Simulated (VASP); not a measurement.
# SnI3 (Pm-3m) in VASP: single point with PBEsol

Aim: the single point of SnI3 with PBEsol.

All numbers are computed with VASP 6.6.1; they aren't measurements. Logs are shortened: lines on timing, memory, paths and dates and some standing lists are left out, and cuts for length are marked.

## Step 1: The cell of the first run

The structure is cubic, space group Pm-3m (No. 221). Conventional cell: a = 6.015 Å, b = 6.015 Å, c = 6.015 Å, α = 90.00°, β = 90.00°, γ = 90.00°. Sn (site symmetry m-3m) has 6 I at 3.01 Å within 4.0 Å. Within 4.0 Å of I (site symmetry 4/mmm) lie 2 Sn at 3.01 Å.

## Step 2: Single point, PBEsol

Input file INCAR:

```
PREC = Accurate ; ENCUT = 500
EDIFF = 1E-6 ; ISMEAR = 0
SIGMA = 0.05 ; LREAL = F
LASPH = T ; NELM = 120
ALGO = Normal ; ISIF = 2
LWAVE = F ; LCHARG = F
GGA = PS ; NBANDS = 26
GGA_COMPAT = F
```

Input file KPOINTS:

```
Automatic mesh
0
Gamma
  4 4 4
```

Input file POSCAR:

```
SnI3
1.0
    6.0151880000      0.0000000000      0.0000000000
    0.0000000000      6.0151880000      0.0000000000
    0.0000000000      0.0000000000      6.0151880000
Sn I
1 3
Direct
    0.0000000000      0.0000000000      0.0000000000
    0.5000000000      0.0000000000      0.0000000000
    0.0000000000      0.0000000000      0.5000000000
    0.0000000000      0.5000000000      0.0000000000
```

Potentials or basis: VASP PAW PBE potentials, release 64 (Sn_d, I).

Started as:

```console
$ cat potpaw_PBE.64/Sn_d/POTCAR potpaw_PBE.64/I/POTCAR > POTCAR
$ mpirun -np 1 vasp_std > vasp.out
```

OUTCAR:

```text
PREC = Accurate
   ENCUT = 500
   EDIFF = 1E-6
   ISMEAR = 0
   LREAL = F
   LASPH = T
   NELM = 120
   ISIF = 2
   GGA = PS

 ion  position               nearest neighbor table
   1  0.000  0.000  0.000-   2 3.01   3 3.01   4 3.01   3 3.01   4 3.01   2 3.01
   2  0.500  0.000  0.000-   1 3.01   1 3.01
   3  0.000  0.000  0.500-   1 3.01   1 3.01
   4  0.000  0.500  0.000-   1 3.01   1 3.01

  LATTYP: Found a simple cubic cell.
 ALAT       =     6.0151880000

  Lattice vectors:

 A1 = (   6.0151880000,   0.0000000000,   0.0000000000)
 A2 = (   0.0000000000,   6.0151880000,   0.0000000000)
 A3 = (   0.0000000000,   0.0000000000,   6.0151880000)

Analysis of symmetry for initial positions (statically):
=====================================================================
 Subroutine PRICEL returns:
 Original cell was already a primitive cell.

 Routine SETGRP: Setting up the symmetry group for a
 simple cubic supercell.

 Subroutine GETGRP returns: Found 48 space group operations
 (whereof 48 operations were pure point group operations)
 out of a pool of 48 trial point group operations.

The static configuration has the point symmetry O_h .

Analysis of symmetry for dynamics (positions and initial velocities):
=====================================================================
 Subroutine PRICEL returns:
 Original cell was already a primitive cell.

 Routine SETGRP: Setting up the symmetry group for a
 simple cubic supercell.

 Subroutine GETGRP returns: Found 48 space group operations
 (whereof 48 operations were pure point group operations)
 out of a pool of 48 trial point group operations.

The dynamic configuration has the point symmetry O_h .

 Subroutine INISYM returns: Found 48 space group operations
 (whereof 48 operations are pure point group operations),
 and found     1 'primitive' translations

----------------------------------------------------------------------------------------

                                     Primitive cell

  volume of cell :     217.6445

  direct lattice vectors                    reciprocal lattice vectors
     6.015188000  0.000000000  0.000000000     0.166245843  0.000000000  0.000000000
     0.000000000  6.015188000  0.000000000     0.000000000  0.166245843  0.000000000
     0.000000000  0.000000000  6.015188000     0.000000000  0.000000000  0.166245843

  length of vectors
     6.015188000  6.015188000  6.015188000     0.166245843  0.166245843  0.166245843

  position of ions in fractional coordinates (direct lattice)
     0.000000000  0.000000000  0.000000000
     0.500000000  0.000000000  0.000000000
     0.000000000  0.000000000  0.500000000
     0.000000000  0.500000000  0.000000000

  ion indices of the primitive-cell ions
   primitive index   ion index
                 1           1
                 2           2
                 3           3
                 4           4

----------------------------------------------------------------------------------------

 KPOINTS: Automatic mesh

Automatic generation of k-mesh.
 Grid dimensions read from file:
 generate k-points for:    4    4    4

 Generating k-lattice:

  Cartesian coordinates                     Fractional coordinates (reciprocal lattice)
     0.041561461  0.000000000  0.000000000     0.250000000  0.000000000  0.000000000
     0.000000000  0.041561461  0.000000000     0.000000000  0.250000000  0.000000000
     0.000000000  0.000000000  0.041561461     0.000000000  0.000000000  0.250000000

  Length of vectors
     0.041561461  0.041561461  0.041561461

  Shift w.r.t. Gamma in fractional coordinates (k-lattice)
     0.000000000  0.000000000  0.000000000

 Subroutine IBZKPT returns following result:
 ===========================================

 Found     10 irreducible k-points:

 Following reciprocal coordinates:
            Coordinates               Weight
  0.000000  0.000000  0.000000      1.000000
  0.250000  0.000000  0.000000      6.000000
  0.500000  0.000000  0.000000      3.000000
  0.250000  0.250000  0.000000     12.000000
  0.500000  0.250000  0.000000     12.000000
  0.500000  0.500000  0.000000      3.000000
  0.250000  0.250000  0.250000      8.000000
  0.500000  0.250000  0.250000     12.000000
  0.500000  0.500000  0.250000      6.000000
  0.500000  0.500000  0.500000      1.000000
   k-points           NKPTS =     10   k-points in BZ     NKDIM =     10   number of bands    NBANDS=     26
   number of dos      NEDOS =    301   number of ions     NIONS =      4
   total plane-waves  NPLWV = 110592
   dimension x,y,z NGX =    48 NGY =   48 NGZ =   48
   dimension x,y,z NGXF=    96 NGYF=   96 NGZF=   96
   ions per type =               1   3
   NGX,Y,Z   is equivalent  to a cutoff of  13.27, 13.27, 13.27 a.u.
   NGXF,Y,Z  is equivalent  to a cutoff of  26.53, 26.53, 26.53 a.u.
 SYSTEM =  unknown system
   PREC   = accura    normal or accurate (medium, high low for compatibility)
   ISTART =      0    job   : 0-new  1-cont  2-samecut
   ICHARG =      2    charge: 1-file 2-atom 10-const
   ISPIN  =      1    spin polarized calculation?
   LNONCOLLINEAR =      F non collinear calculations
   LSORBIT =      F    spin-orbit coupling
   LASPH  =      T    aspherical Exc in radial PAW
   ENCUT  =  500.0 eV  36.75 Ry    6.06 a.u.  10.97 10.97 10.97*2*pi/ulx,y,z
   NELM   =    120;   NELMIN=  2; NELMDL= -5     # of ELM steps
   EDIFF  = 0.1E-05   stopping-criterion for ELM
   LREAL  =      F    real-space projection
   EDIFFG = 0.1E-04   stopping-criterion for IOM
   NSW    =      0    number of steps for IOM
   IBRION =     -1    ionic relax: 0-MD 1-quasi-New 2-CG
   NFREE  =      0    steps in history (QN), initial steepest desc. (CG)
   ISIF   =      2    stress and relaxation
   ISYM   =      2    0-nonsym 1-usesym 2-fastsym
   POTIM  = 0.5000    time-step for ionic-motion
   TEBEG  =    0.0;   TEEND  =   0.0 temperature during run
   PSTRESS=    0.0 pullay stress
   NELECT =      35.0000    total number of electrons
   NUPDOWN=      -1.0000    fix difference up-down
   EMIN   =  10.00;   EMAX   =-10.00  energy-range for DOS
   EFERMI =   0.00;   METHOD = LEGACY
   ISMEAR =     0;   SIGMA  =   0.05  broadening in eV -4-tet -1-fermi 0-gaus
   EFERMI_NEDOS =   21; number of points for ismear=-14 and -15
   IALGO  =     38    algorithm
   IMIX   =      4    mixing-type and parameters
     AMIX     =   0.40;   BMIX     =  1.00
     AMIX_MAG =   1.60;   BMIX_MAG =  1.00
  volume/ion in A,a.u.               =      54.41       367.18
  Fermi-wavevector in a.u.,A,eV,Ry     =   0.890256  1.682340 10.783379  0.792556
  Thomas-Fermi vector in A             =   2.011923
   LORBIT       =      0    0 simple, 1 ext, 2 COOP (PROOUT), +10 PAW based schemes
   GGA     = PS    functional components
   LHFCALC =     F    Hartree Fock is set to
   AEXX    =    0.0000 exact exchange contribution
   IVDW    =     0    specifies the selected vdW correction
   LEPSILON=     F    determine dielectric tensor
   LRPA    =     F    only Hartree local field effects (RPA)
 non-spin polarized calculation
 Gauss-broadening in eV      SIGMA  =   0.05
  energy-cutoff  :      500.00
  volume of cell :      217.64
 maximum number of plane-waves:      5552
 NGX is ok and might be reduce to    48
   NGX = 21   NGY = 21   NGZ = 21

 number of electron      35.0000008 magnetization

 Free energy of the ion-electron system (eV)
  ---------------------------------------------------
  ext. energy  EPLUGINS =         0.00000000
  ---------------------------------------------------
  free energy    TOTEN  =       -10.33357121 eV

  energy without entropy =      -10.32531298  energy(sigma->0) =      -10.32944210

 E-fermi :   0.2381     XC(G=0):  -6.7575

 val. band max:        0.2060624944   @ k =   0.5000   0.5000   0.5000
 cond. band min:       0.2542125816   @ k =   0.5000   0.2500   0.0000
 fundamental gap:      0.0481500871
 Fermi energy:         0.2381498405

 k-point     1 :       0.0000    0.0000    0.0000
  band No.  band energies     occupation
      1     -21.2516      2.00000
      2     -21.2516      2.00000
      3     -21.2123      2.00000
      4     -21.2123      2.00000
      5     -21.2123      2.00000
      6     -12.0199      2.00000
[... 18 lines left out ...]
     25       6.6137      0.00000
     26       7.0315      0.00000

 k-point     2 :       0.2500    0.0000    0.0000
  band No.  band energies     occupation
      1     -21.2516      2.00000
      2     -21.2506      2.00000
      3     -21.2124      2.00000
      4     -21.2124      2.00000
      5     -21.2123      2.00000
      6     -11.9163      2.00000
[... 18 lines left out ...]
     25       7.0078      0.00000
     26       7.0815      0.00000

 k-point     3 :       0.5000    0.0000    0.0000
  band No.  band energies     occupation
      1     -21.2516      2.00000
      2     -21.2496      2.00000
      3     -21.2126      2.00000
      4     -21.2126      2.00000
      5     -21.2123      2.00000
      6     -11.7555      2.00000
[... 18 lines left out ...]
     25       7.6105      0.00000
     26       7.6105      0.00000

 k-point     4 :       0.2500    0.2500    0.0000
  band No.  band energies     occupation
      1     -21.2511      2.00000
      2     -21.2501      2.00000
      3     -21.2126      2.00000
      4     -21.2124      2.00000
      5     -21.2124      2.00000
      6     -11.8147      2.00000
[... 18 lines left out ...]
     25       7.1625      0.00000
     26       7.4269      0.00000

 k-point     5 :       0.5000    0.2500    0.0000
  band No.  band energies     occupation
      1     -21.2509      2.00000
      2     -21.2492      2.00000
      3     -21.2127      2.00000
      4     -21.2126      2.00000
      5     -21.2124      2.00000
      6     -11.6504      2.00000
[... 18 lines left out ...]
     25       7.5230      0.00000
     26       7.6393      0.00000

 k-point     6 :       0.5000    0.5000    0.0000
  band No.  band energies     occupation
      1     -21.2506      2.00000
      2     -21.2486      2.00000
      3     -21.2128      2.00000
      4     -21.2125      2.00000
      5     -21.2125      2.00000
      6     -11.4360      2.00000
[... 18 lines left out ...]
     25       7.6557      0.00000
     26       8.1565      0.00000

 k-point     7 :       0.2500    0.2500    0.2500
  band No.  band energies     occupation
      1     -21.2501      2.00000
      2     -21.2501      2.00000
      3     -21.2126      2.00000
      4     -21.2126      2.00000
      5     -21.2126      2.00000
      6     -11.7197      2.00000
[... 18 lines left out ...]
     25       7.1175      0.00000
     26       8.1891      0.00000

 k-point     8 :       0.5000    0.2500    0.2500
  band No.  band energies     occupation
      1     -21.2501      2.00000
      2     -21.2491      2.00000
      3     -21.2127      2.00000
      4     -21.2127      2.00000
      5     -21.2126      2.00000
      6     -11.5615      2.00000
[... 18 lines left out ...]
     25       7.9779      0.00000
     26       8.0684      0.00000

 k-point     9 :       0.5000    0.5000    0.2500
  band No.  band energies     occupation
      1     -21.2496      2.00000
      2     -21.2486      2.00000
      3     -21.2128      2.00000
      4     -21.2127      2.00000
      5     -21.2127      2.00000
      6     -11.3832      2.00000
[... 18 lines left out ...]
     25       8.4614      0.00000
     26       8.4621      0.00000

 k-point    10 :       0.5000    0.5000    0.5000
  band No.  band energies     occupation
      1     -21.2486      2.00000
      2     -21.2486      2.00000
      3     -21.2128      2.00000
      4     -21.2128      2.00000
      5     -21.2128      2.00000
      6     -11.3258      2.00000
[... 18 lines left out ...]
     25       8.0801      0.00000
     26       8.6830      0.00000

------------------------ aborting loop because EDIFF is reached ----------------------------------------

  FORCE on cell =-STRESS in cart. coord.  units (eV):
  Direction    XX          YY          ZZ          XY          YZ          ZX
  --------------------------------------------------------------------------------------
  -------------------------------------------------------------------------------------
  Total       -1.5400675     -1.5400675     -1.5400675     -0.0000000      0.0000000     -0.0000000
  in kB      -11.3371192    -11.3371192    -11.3371192     -0.0000000      0.0000000     -0.0000000
  external PRESSURE =     -11.3371192 kB  Pullay stress =       0.0000000 kB

 VOLUME and BASIS-vectors are now :
 -----------------------------------------------------------------------------
  energy-cutoff  :      500.00
  volume of cell :      217.64
      direct lattice vectors                 reciprocal lattice vectors
     6.015188000  0.000000000  0.000000000     0.166245843  0.000000000  0.000000000
     0.000000000  6.015188000  0.000000000     0.000000000  0.166245843  0.000000000
     0.000000000  0.000000000  6.015188000     0.000000000  0.000000000  0.166245843

 POSITION                                       TOTAL-FORCE (eV/Angst)
 -----------------------------------------------------------------------------------
      0.00000      0.00000      0.00000         0.000000      0.000000      0.000000
      3.00759      0.00000      0.00000         0.000000      0.000000      0.000000
      0.00000      0.00000      3.00759         0.000000      0.000000      0.000000
      0.00000      3.00759      0.00000         0.000000      0.000000      0.000000
 -----------------------------------------------------------------------------------
    total drift:                                0.000000      0.000000      0.000000

  FREE ENERGIE OF THE ION-ELECTRON SYSTEM (eV)
  ---------------------------------------------------
  free  energy   TOTEN  =       -10.3335712121 eV

  energy  without entropy=      -10.3253129838  energy(sigma->0) =      -10.32944210
```

Wall time 30 s (1 thread of Intel Xeon 8481C, shared host); peak memory 0.33 GiB.

Results:

- Free energy: -10.3336 eV
- Pressure: -1.1 GPa
- Band gap on the k mesh: zero (an odd number of electrons rules out a gap without spin polarisation)

Caveat: the PAW data sets were made with another functional, which shifts forces and pressure a little; spin-orbit coupling is left out, which moves the levels of the heavy elements; an odd number of electrons without spin polarisation forces a metal; a magnetic or distorted state may lie lower.

The gap in the log of VASP goes by the Fermi energy; the results here count the filled bands.